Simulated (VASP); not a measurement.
# TiBrO: zone-centre modes, functional by functional, part 3 of 3

How much do the zone-centre frequencies of TiBrO depend on the functional? The starting structure is a measured crystal structure from the Crystallography Open Database.

VASP 6.6.1.

Results so far: LDA B3g (3) 599.4 cm⁻¹; LDA at the measured cell B3g (3) 727.9 cm⁻¹.

### 4. Modes with PBEsol

Level of this step: PBEsol, no spin polarisation; plane waves and PAW (Br, Ti_sv, O) (VASP).

PBEsol restores the gradient expansion of exchange and is tuned for the cells of solids. The cell comes from a relaxation at this level, not shown (108.08 Å³).

Input file INCAR:

```
SYSTEM = TiBrO
PREC = Accurate
ENCUT = 520
EDIFF = 1E-08
NELM = 100
ISMEAR = 1
SIGMA = 0.15
LREAL = .FALSE.
ALGO = Normal
GGA = PS
NBANDS = 31
LASPH = .TRUE.
LORBIT = 11
LWAVE = .FALSE.
LCHARG = .FALSE.
KPAR = 8
IBRION = 6
NFREE = 2
POTIM = 0.015
NSW = 1
ISIF = 2
```

Input file POSCAR:

```
TiBrO
1.0
    3.3295207103      0.0000000000      0.0000000000
    0.0000000000      3.9821406905      0.0000000000
    0.0000000000      0.0000000000      8.1515825602
Br Ti O
2 2 2
Direct
    0.0000000000      0.0000000000      0.6836246991
    0.5000000000      0.5000000000      0.3163753009
    0.5000000000      0.0000000000      0.9212557037
    0.0000000000      0.5000000000      0.0787442963
    0.0000000000      0.0000000000      0.0711052268
    0.5000000000      0.5000000000      0.9288947732
```

Input file KPOINTS:

```
Automatic mesh
0
Gamma
10 10 4
0 0 0
```

Potentials, in the order of the species: Br, Ti_sv and O (PBE family, release 64).

Run with:

```sh
mpirun -np 8 vasp_std
```

Log:

```text
[banner, memory and clock lines left out]
running    8 mpi-ranks, on    1 nodes
[...]
[... a notice as in an earlier step ...]

|                                                                             |
|               ----> ADVICE to this user running VASP <----                  |
|                                                                             |
|     You enforced a specific xc type in the INCAR file but a different       |
|     [... a line on the potential file left out ...]
|     I HOPE YOU KNOW WHAT YOU ARE DOING!                                     |
|                                                                             |

 LDA part: xc-table for (Slater+PW92), standard interpolation
 POSCAR, INCAR and KPOINTS ok, starting setup
[...]
entering main loop
       N       E                     dE             d eps       ncg     rms          rms(c)
DAV:   1     0.626957965570E+03    0.62696E+03   -0.24779E+04  6696   0.170E+03
DAV:   2     0.461295564809E+02   -0.58083E+03   -0.56073E+03  7176   0.497E+02
[...]
1 F= -.43996215E+02 E0= -.43995094E+02  d E =-.336228E-02
[... from here on, the cycles between the ionic steps are left out ...]
   2 F= -.43995793E+02 E0= -.43994670E+02  d E =-.337008E-02
   3 F= -.43995793E+02 E0= -.43994670E+02  d E =-.337006E-02
   4 F= -.43996049E+02 E0= -.43994927E+02  d E =-.336497E-02
   5 F= -.43996049E+02 E0= -.43994927E+02  d E =-.336491E-02
   6 F= -.43995171E+02 E0= -.43994138E+02  d E =-.309968E-02
   7 F= -.43995196E+02 E0= -.43993990E+02  d E =-.361739E-02
   8 F= -.43995089E+02 E0= -.43993953E+02  d E =-.340740E-02
   9 F= -.43995089E+02 E0= -.43993953E+02  d E =-.340740E-02
  10 F= -.43994606E+02 E0= -.43993487E+02  d E =-.335721E-02
  11 F= -.43994606E+02 E0= -.43993487E+02  d E =-.335720E-02
  12 F= -.43994774E+02 E0= -.43993217E+02  d E =-.466918E-02
  13 F= -.43994702E+02 E0= -.43994007E+02  d E =-.208372E-02
  14 F= -.43995031E+02 E0= -.43993894E+02  d E =-.340854E-02
  15 F= -.43995031E+02 E0= -.43993894E+02  d E =-.340855E-02
  16 F= -.43994617E+02 E0= -.43993503E+02  d E =-.334089E-02
  17 F= -.43994617E+02 E0= -.43993503E+02  d E =-.334090E-02
  18 F= -.43995120E+02 E0= -.43994352E+02  d E =-.230379E-02
  19 F= -.43995203E+02 E0= -.43993694E+02  d E =-.452712E-02
 Finite differences progress:
  Degree of freedom:   9/  9
  Displacement:        2/  2
  Total:              18/ 18
```

It took 14 min on 8 MPI ranks of AMD EPYC 7R43, shared host; peak memory 6 GiB; 1.9 h of CPU time.

From OUTCAR (step 4):

```text
  Total        0.1059084      0.1407915      0.1148006      0.0000000      0.0000000      0.0000000
  in kB        1.5700041      2.0871170      1.7018232      0.0000000      0.0000000      0.0000000
  external PRESSURE =       1.7863148 kB  Pullay stress =       0.0000000 kB

 POSITION                                       TOTAL-FORCE (eV/Angst)
 -----------------------------------------------------------------------------------
      0.00000      0.00000      5.57262         0.000000      0.000000     -0.028367
      1.66476      1.99107      2.57896         0.000000      0.000000     -0.006591
      1.66476      0.00000      7.50969         0.000000      0.000000     -0.043985
      0.00000      1.99107      0.64189         0.000000      0.000000     -0.063976
      0.00000      0.00000      0.56462         0.000000      0.000000      0.135083
      1.66476      1.99107      7.57196         0.000000      0.000000      0.007837
 -----------------------------------------------------------------------------------
    total drift:                                0.000000     -0.000000     -0.000115

  FREE ENERGIE OF THE ION-ELECTRON SYSTEM (eV)
  ---------------------------------------------------
  free  energy   TOTEN  =       -43.9952031155 eV

  energy  without entropy=      -43.9906759993  energy(sigma->0) =      -43.99369408

[... 1 part as in an earlier step ...]

[... 2 further parts left out ...]
[key lines of the parts left out:]
E-fermi :   4.7215
```

With PBEsol the modes are at the top B3g (3) 568.1, B2u (2) 513.7 cm⁻¹, at the bottom B2u (1) 103.3, B3g (1) 68.1 cm⁻¹, with 11 more of the listed ones between; the largest shift is -35.1 cm⁻¹, in B2u (2), from LDA.

### 5. Modes with PBE

PBE, the usual starting point, adds the gradient of the density. The cell comes from a relaxation at this level, not shown (122.40 Å³).

INCAR: that of step 4 with these lines changed.

```diff
@@ -9,3 +9,3 @@
 ALGO = Normal
-GGA = PS
+GGA = PE
 NBANDS = 31
```

Input file POSCAR:

```
TiBrO
1.0
    3.3957141408      0.0000000000      0.0000000000
    0.0000000000      4.1018440834      0.0000000000
    0.0000000000      0.0000000000      8.7875883306
Br Ti O
2 2 2
Direct
    0.0000000000      0.0000000000      0.7060394398
    0.5000000000      0.5000000000      0.2939605602
    0.5000000000      0.0000000000      0.9324842074
    0.0000000000      0.5000000000      0.0675157926
    0.0000000000      0.0000000000      0.0584550661
    0.5000000000      0.5000000000      0.9415449339
```

KPOINTS is that of step 4.

Run with:

```sh
mpirun -np 8 vasp_std
```

Log:

```text
[banner, memory and clock lines left out]
running    8 mpi-ranks, on    1 nodes
[...]
[... a notice as in an earlier step ...]

 LDA part: xc-table for (Slater+PW92), standard interpolation
 POSCAR, INCAR and KPOINTS ok, starting setup
[...]
entering main loop
       N       E                     dE             d eps       ncg     rms          rms(c)
DAV:   1     0.621320168614E+03    0.62132E+03   -0.24665E+04  6720   0.166E+03
DAV:   2     0.458371665934E+02   -0.57548E+03   -0.55463E+03  7307   0.482E+02
DAV:   3    -0.436852614984E+02   -0.89522E+02   -0.88249E+02 10592   0.174E+02
DAV:   4    -0.502033958061E+02   -0.65181E+01   -0.64884E+01 10346   0.432E+01
[...]
DAV:  17    -0.417300059572E+02   -0.15731E-06   -0.16235E-07  8510   0.269E-03    0.640E-04
DAV:  18    -0.417300059322E+02    0.24976E-07   -0.77991E-08  7581   0.217E-03    0.472E-04
DAV:  19    -0.417300059262E+02    0.59918E-08   -0.23569E-08  6650   0.138E-03
   1 F= -.41730006E+02 E0= -.41729335E+02  d E =-.201139E-02
[... from here on, the cycles between the ionic steps are left out ...]
   2 F= -.41729759E+02 E0= -.41729093E+02  d E =-.199809E-02
   3 F= -.41729759E+02 E0= -.41729093E+02  d E =-.199809E-02
[...]
hard stop encountered!  aborting job ...
[...]
|     The electronic self-consistency was not achieved in the given           |
[...]
soft stop encountered!  aborting job ...
   4 F= -.41729861E+02 E0= -.41729191E+02  d E =-.200939E-02
 deleting file STOPCAR
```

Elapsed: 4.3 min, on 8 MPI ranks; peak memory 6.3 GiB.

The log as kept lacks single lines of electronic cycles.

The run was stopped at its time limit.

### 6. The runs compared

```tsv
run	ended	B3g (3)	B2u (2)	B3u (2)	B1u (2)	Ag (1)	B2g (1)	B2u (1)	B3g (1)	core minutes
LDA	converged	599.4	548.8	497.0	463.3	141.0	111.5	104.0	74.8	104.0
LDA at the measured cell	converged	727.9	706.3	438.8	415.4	122.1	78.9	102.3	63.4	171.0
PBEsol	converged	568.1	513.7	478.2	452.4	130.2	104.0	103.3	68.1	112.0
PBE	cut off by time	-	-	-	-	-	-	-	-	34.7
```

Modes are in cm⁻¹, degenerate ones as one, matched between runs by symmetry and order. A number in brackets counts the listed modes of one symmetry from the lowest. The symmetry labels come from an automatic analysis and can be wrong where levels nearly coincide. Between the highest four and the lowest four, 7 more are left out. Core minutes are wall time times ranks of the run shown, on a shared host.

### 7. Results

- B3g (3), LDA: 599.4 cm⁻¹
- B3g (1), LDA: 74.8 cm⁻¹
- B3g (3), LDA at the measured cell: 727.9 cm⁻¹
- B3g (1), LDA at the measured cell: 63.4 cm⁻¹
- B3g (3), PBEsol: 568.1 cm⁻¹
- B3g (1), PBEsol: 68.1 cm⁻¹

**Reading.** Among the runs matched mode by mode, on the cells relaxed at each level, the B3g (3) mode of TiBrO, the highest of the listed ones in the run with LDA, lies between 568 cm⁻¹ (PBEsol) and 599 cm⁻¹ (LDA). Among the runs matched mode by mode, on the cells relaxed at each level, the B3g (1) mode of TiBrO, the lowest of the listed ones in the run with LDA, lies between 68.1 cm⁻¹ (PBEsol) and 74.8 cm⁻¹ (LDA). Taking the measured cell, +12.0 % in volume, instead of the one relaxed with LDA moves B2u (2) by +157.5 cm⁻¹. The edges differ by a +5.8 %, b -4.0 % and c +10.4 %. The bonds form layers, and these levels lack the dispersion that acts between them, which bears on the cells and on modes in which layers move against each other. These runs have no gap, or one under 0.08 eV; such runs hang more on mesh and smearing, and if the crystal is a semiconductor, they miss the splitting by its long-range field. The relaxed cells differ from the measured one by up to 9 % along an edge (LDA), so the modes are those of cells that far off. The frequencies are harmonic. No result to use came from PBE. Further runs on this material are not shown.

[Lines on the potential files, build, host, timing and source positions are cut from VASP's logs without a mark.]

[Logs are printed without paths, hosts, clocks, repeated set-up lines and the standing remarks that a program may print on its own settings, such as how far it seeks lower states.]

[Hosts, paths, dates, database ids (printed as entryN), source tags and the programs' standing remarks are cut or masked in the printed files.]
